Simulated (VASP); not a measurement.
# MgTl (Pm-3m) in VASP: further runs

MgTl is run at these levels: r2SCAN; tasks: single point.

Everything below comes from runs of VASP 6.6.1. Logs are shortened: lines on timing, memory, paths and dates and some standing lists are left out, and cuts for length are marked.

**1. The cell of the first run**

It takes space group Pm-3m (No. 221, cubic). Conventional cell: a = 3.523 Å, b = 3.523 Å, c = 3.523 Å, α = 90.00°, β = 90.00°, γ = 90.00°. Within 4.0 Å of Mg (site symmetry m-3m) lie 8 Tl at 3.05 Å and 6 Mg at 3.52 Å. Within 4.0 Å of Tl (site symmetry m-3m) lie 8 Mg at 3.05 Å and 6 Tl at 3.52 Å.

**2. Single point, r2SCAN (21.86 Å³/atom)**

POSCAR

```
MgTl
1.0
    3.5229472144      0.0000000000      0.0000000000
    0.0000000000      3.5229472144      0.0000000000
    0.0000000000      0.0000000000      3.5229472144
Mg Tl
1 1
Direct
    0.0000000000      0.0000000000      0.0000000000
    0.5000000000      0.5000000000      0.5000000000
```

INCAR.step1

```
PREC = Accurate
ENCUT = 520
ISMEAR = 0
SIGMA = 0.1
LREAL = F
LASPH = T
NELM = 60
NBANDS = 14
GGA = PE
ALGO = Normal
EDIFF = 1E-4
LWAVE = T
LCHARG = F
```

INCAR.step2

```
PREC = Accurate
ENCUT = 520
EDIFF = 1E-6
ISMEAR = 0
SIGMA = 0.1
LREAL = F
LASPH = T
NELM = 60
ALGO = Normal
ISIF = 2
LWAVE = F
LCHARG = F
METAGGA = R2SCAN
LMIXTAU = T
NBANDS = 14
ISTART = 1
```

KPOINTS

```
Automatic mesh
0
Gamma
  12 12 12
```

Potentials or basis: VASP PAW PBE potentials, release 64 (Mg, Tl_d).

Started as:

```sh
$ cat potpaw_PBE.64/Mg/POTCAR potpaw_PBE.64/Tl_d/POTCAR > POTCAR
$ cp INCAR.step1 INCAR
$ mpirun -np 1 vasp_std > vasp.out
$ cp INCAR.step2 INCAR
$ mpirun -np 1 vasp_std > vasp.out
```

OUTCAR:

```text
PREC = Accurate
   ENCUT = 520
   EDIFF = 1E-6
   ISMEAR = 0
   LREAL = F
   LASPH = T
   NELM = 60
   ISIF = 2
   METAGGA = R2SCAN
   ISTART = 1

 ion  position               nearest neighbor table
   1  0.000  0.000  0.000-   2 3.05   2 3.05   2 3.05   2 3.05   2 3.05   2 3.05   2 3.05   2 3.05

   2  0.500  0.500  0.500-   1 3.05   1 3.05   1 3.05   1 3.05   1 3.05   1 3.05   1 3.05   1 3.05

  LATTYP: Found a simple cubic cell.
 ALAT       =     3.5229472144

  Lattice vectors:

 A1 = (   3.5229472144,   0.0000000000,   0.0000000000)
 A2 = (   0.0000000000,   3.5229472144,   0.0000000000)
 A3 = (   0.0000000000,   0.0000000000,   3.5229472144)

Analysis of symmetry for initial positions (statically):
=====================================================================
 Subroutine PRICEL returns:
 Original cell was already a primitive cell.

 Routine SETGRP: Setting up the symmetry group for a
 simple cubic supercell.

 Subroutine GETGRP returns: Found 48 space group operations
 (whereof 48 operations were pure point group operations)
 out of a pool of 48 trial point group operations.

The static configuration has the point symmetry O_h .

Analysis of symmetry for dynamics (positions and initial velocities):
=====================================================================
 Subroutine PRICEL returns:
 Original cell was already a primitive cell.

 Routine SETGRP: Setting up the symmetry group for a
 simple cubic supercell.

 Subroutine GETGRP returns: Found 48 space group operations
 (whereof 48 operations were pure point group operations)
 out of a pool of 48 trial point group operations.

The dynamic configuration has the point symmetry O_h .

 Subroutine INISYM returns: Found 48 space group operations
 (whereof 48 operations are pure point group operations),
 and found     1 'primitive' translations

----------------------------------------------------------------------------------------

                                     Primitive cell

  volume of cell :      43.7239

  direct lattice vectors                    reciprocal lattice vectors
     3.522947214  0.000000000  0.000000000     0.283853245  0.000000000  0.000000000
     0.000000000  3.522947214  0.000000000     0.000000000  0.283853245  0.000000000
     0.000000000  0.000000000  3.522947214     0.000000000  0.000000000  0.283853245

  length of vectors
     3.522947214  3.522947214  3.522947214     0.283853245  0.283853245  0.283853245

  position of ions in fractional coordinates (direct lattice)
     0.000000000  0.000000000  0.000000000
     0.500000000  0.500000000  0.500000000

  ion indices of the primitive-cell ions
   primitive index   ion index
                 1           1
                 2           2

----------------------------------------------------------------------------------------

 KPOINTS: Automatic mesh

Automatic generation of k-mesh.
 Grid dimensions read from file:
 generate k-points for:   12   12   12

 Generating k-lattice:

  Cartesian coordinates                     Fractional coordinates (reciprocal lattice)
     0.023654437  0.000000000  0.000000000     0.083333333  0.000000000  0.000000000
     0.000000000  0.023654437  0.000000000     0.000000000  0.083333333  0.000000000
     0.000000000  0.000000000  0.023654437     0.000000000  0.000000000  0.083333333

  Length of vectors
     0.023654437  0.023654437  0.023654437

  Shift w.r.t. Gamma in fractional coordinates (k-lattice)
     0.000000000  0.000000000  0.000000000

 Subroutine IBZKPT returns following result:
 ===========================================

 Found     84 irreducible k-points:

 Following reciprocal coordinates:
            Coordinates               Weight
  0.000000  0.000000  0.000000      1.000000
  0.083333  0.000000  0.000000      6.000000
  0.166667  0.000000  0.000000      6.000000
  0.250000  0.000000  0.000000      6.000000
  0.333333  0.000000  0.000000      6.000000
  0.416667  0.000000  0.000000      6.000000
[... 16 lines left out ...]
  0.333333  0.333333  0.000000     12.000000
  0.416667  0.333333  0.000000     24.000000
 [... further k-points ...]
   k-points           NKPTS =     84   k-points in BZ     NKDIM =     84   number of bands    NBANDS=     14
   number of dos      NEDOS =    301   number of ions     NIONS =      2
   total plane-waves  NPLWV =  21952
   dimension x,y,z NGX =    28 NGY =   28 NGZ =   28
   dimension x,y,z NGXF=    56 NGYF=   56 NGZF=   56
   ions per type =               1   1
   NGX,Y,Z   is equivalent  to a cutoff of  13.21, 13.21, 13.21 a.u.
   NGXF,Y,Z  is equivalent  to a cutoff of  26.43, 26.43, 26.43 a.u.
 SYSTEM =  unknown system
   PREC   = accura    normal or accurate (medium, high low for compatibility)
   ISTART =      1    job   : 0-new  1-cont  2-samecut
   ICHARG =      0    charge: 1-file 2-atom 10-const
   ISPIN  =      1    spin polarized calculation?
   LNONCOLLINEAR =      F non collinear calculations
   LSORBIT =      F    spin-orbit coupling
   LASPH  =      T    aspherical Exc in radial PAW
   ENCUT  =  520.0 eV  38.22 Ry    6.18 a.u.   6.55  6.55  6.55*2*pi/ulx,y,z
   NELM   =     60;   NELMIN=  2; NELMDL=  0     # of ELM steps
   EDIFF  = 0.1E-05   stopping-criterion for ELM
   LREAL  =      F    real-space projection
   EDIFFG = 0.1E-04   stopping-criterion for IOM
   NSW    =      0    number of steps for IOM
   IBRION =     -1    ionic relax: 0-MD 1-quasi-New 2-CG
   NFREE  =      0    steps in history (QN), initial steepest desc. (CG)
   ISIF   =      2    stress and relaxation
   ISYM   =      2    0-nonsym 1-usesym 2-fastsym
   POTIM  = 0.5000    time-step for ionic-motion
   TEBEG  =    0.0;   TEEND  =   0.0 temperature during run
   PSTRESS=    0.0 pullay stress
   NELECT =      15.0000    total number of electrons
   NUPDOWN=      -1.0000    fix difference up-down
   EMIN   =  10.00;   EMAX   =-10.00  energy-range for DOS
   EFERMI =   0.00;   METHOD = LEGACY
   ISMEAR =     0;   SIGMA  =   0.10  broadening in eV -4-tet -1-fermi 0-gaus
   EFERMI_NEDOS =   21; number of points for ismear=-14 and -15
   IALGO  =     38    algorithm
   IMIX   =      4    mixing-type and parameters
     AMIX     =   0.40;   BMIX     =  1.00
     AMIX_MAG =   1.60;   BMIX_MAG =  1.00
  volume/ion in A,a.u.               =      21.86       147.53
  Fermi-wavevector in a.u.,A,eV,Ry     =   1.146038  2.165698 17.869942  1.313404
  Thomas-Fermi vector in A             =   2.282724
   LORBIT       =      0    0 simple, 1 ext, 2 COOP (PROOUT), +10 PAW based schemes
   METAGGA = R2SCAN    functional components
   LHFCALC =     F    Hartree Fock is set to
   AEXX    =    0.0000 exact exchange contribution
   IVDW    =     0    specifies the selected vdW correction
   LEPSILON=     F    determine dielectric tensor
   LRPA    =     F    only Hartree local field effects (RPA)
 non-spin polarized calculation
 Gauss-broadening in eV      SIGMA  =   0.10
  energy-cutoff  :      520.00
  volume of cell :       43.72
 maximum number of plane-waves:      1208
 NGX is ok and might be reduce to    28
   NGX = 13   NGY = 13   NGZ = 13

 number of electron      15.0000003 magnetization

 Free energy of the ion-electron system (eV)
  ---------------------------------------------------
  ext. energy  EPLUGINS =         0.00000000
  ---------------------------------------------------
  free energy    TOTEN  =       -57.33694626 eV

  energy without entropy =      -57.33256365  energy(sigma->0) =      -57.33475495

 E-fermi :   6.5257     XC(G=0): -10.9539

 val. band max:        6.5014457664   @ k =   0.1667   0.1667   0.0833
 cond. band min:       6.5309756309   @ k =   0.4167   0.3333   0.3333
 fundamental gap:      0.0295298645
 Fermi energy:         6.5257362075

 k-point     1 :       0.0000    0.0000    0.0000
  band No.  band energies     occupation
      1      -6.0986      2.00000
      2      -6.0986      2.00000
      3      -5.6129      2.00000
      4      -5.6129      2.00000
      5      -5.6129      2.00000
      6      -4.3514      2.00000
      7       9.1315      0.00000
      8       9.1315      0.00000
      9       9.1315      0.00000
     10      11.3466      0.00000
     11      12.1426      0.00000
     12      12.1426      0.00000
     13      21.8599      0.00000
     14      21.8599      0.00000

 k-point     2 :       0.0833    0.0000    0.0000
  band No.  band energies     occupation
      1      -6.0951      2.00000
      2      -6.0731      2.00000
      3      -5.6255      2.00000
      4      -5.6255      2.00000
      5      -5.6116      2.00000
      6      -4.2578      2.00000
      7       7.9564      0.00000
      8       9.2378      0.00000
      9       9.2378      0.00000
     10      11.6560      0.00000
     11      12.1759      0.00000
     12      13.2086      0.00000
     13      20.6148      0.00000
     14      20.6148      0.00000

 k-point     3 :       0.1667    0.0000    0.0000
  band No.  band energies     occupation
      1      -6.0856      2.00000
      2      -6.0073      2.00000
      3      -5.6593      2.00000
      4      -5.6593      2.00000
      5      -5.6080      2.00000
      6      -3.9726      2.00000
      7       6.1451      2.00000
      8       9.5490      0.00000
      9       9.5490      0.00000
     10      11.9095      0.00000
     11      12.2730      0.00000
     12      15.3669      0.00000
     13      18.9947      0.00000
     14      18.9947      0.00000
[... 324 lines left out ...]
 k-point    23 :       0.3333    0.3333    0.0000
  band No.  band energies     occupation
      1      -5.9799      2.00000
      2      -5.9392      2.00000
      3      -5.7340      2.00000
      4      -5.7304      2.00000
      5      -5.5744      2.00000
      6      -1.4335      2.00000
      7       4.2382      2.00000
      8       4.2886      2.00000
      9       9.5540      0.00000
     10      12.3260      0.00000
     11      14.3028      0.00000
     12      16.4917      0.00000
     13      16.9595      0.00000
     14      18.1621      0.00000

 k-point    24 :       0.4167    0.3333    0.0000
  band No.  band energies     occupation
      1      -6.0293      2.00000
      2      -5.9258      2.00000
      3      -5.7641      2.00000
      4      -5.7278      2.00000
      5      -5.5006      2.00000
      6      -0.7533      2.00000
      7       2.9834      2.00000
      8       4.8938      2.00000
      9       8.4919      0.00000
     10      13.0602      0.00000
     11      14.8493      0.00000
     12      15.8396      0.00000
     13      16.3696      0.00000
     14      18.3509      0.00000

 [... further k-points ...]

------------------------ aborting loop because EDIFF is reached ----------------------------------------

  FORCE on cell =-STRESS in cart. coord.  units (eV):
  Direction    XX          YY          ZZ          XY          YZ          ZX
  --------------------------------------------------------------------------------------
  -------------------------------------------------------------------------------------
  Total        1.2003211      1.2003211      1.2003211      0.0000000      0.0000000      0.0000000
  in kB       43.9834812     43.9834812     43.9834812      0.0000000      0.0000000      0.0000000
  external PRESSURE =      43.9834812 kB  Pullay stress =       0.0000000 kB

 VOLUME and BASIS-vectors are now :
 -----------------------------------------------------------------------------
  energy-cutoff  :      520.00
  volume of cell :       43.72
      direct lattice vectors                 reciprocal lattice vectors
     3.522947214  0.000000000  0.000000000     0.283853245  0.000000000  0.000000000
     0.000000000  3.522947214  0.000000000     0.000000000  0.283853245  0.000000000
     0.000000000  0.000000000  3.522947214     0.000000000  0.000000000  0.283853245

 POSITION                                       TOTAL-FORCE (eV/Angst)
 -----------------------------------------------------------------------------------
      0.00000      0.00000      0.00000         0.000000      0.000000      0.000000
      1.76147      1.76147      1.76147         0.000000      0.000000      0.000000
 -----------------------------------------------------------------------------------
    total drift:                                0.000000      0.000000      0.000000

  FREE ENERGIE OF THE ION-ELECTRON SYSTEM (eV)
  ---------------------------------------------------
  free  energy   TOTEN  =       -57.3369462558 eV

  energy  without entropy=      -57.3325636483  energy(sigma->0) =      -57.33475495
```

Wall time 80 s (1 thread of Intel Xeon Platinum 8559C (Emerald Rapids), shared host); peak memory 0.2 GiB.

What came out:

```
Free energy            : -57.3369 eV
Pressure               : 4.4 GPa
Band gap on the k mesh : zero (an odd number of electrons rules out a gap without spin polarisation)
```

Caveat: the cell stands under pressure; the PAW data sets were made with another functional, which shifts forces and pressure a little; spin-orbit coupling is left out, which moves the levels of the heavy elements.

(Part 1 of 2 ends here.)

The gap in the log of VASP goes by the Fermi energy; the results here count the filled bands.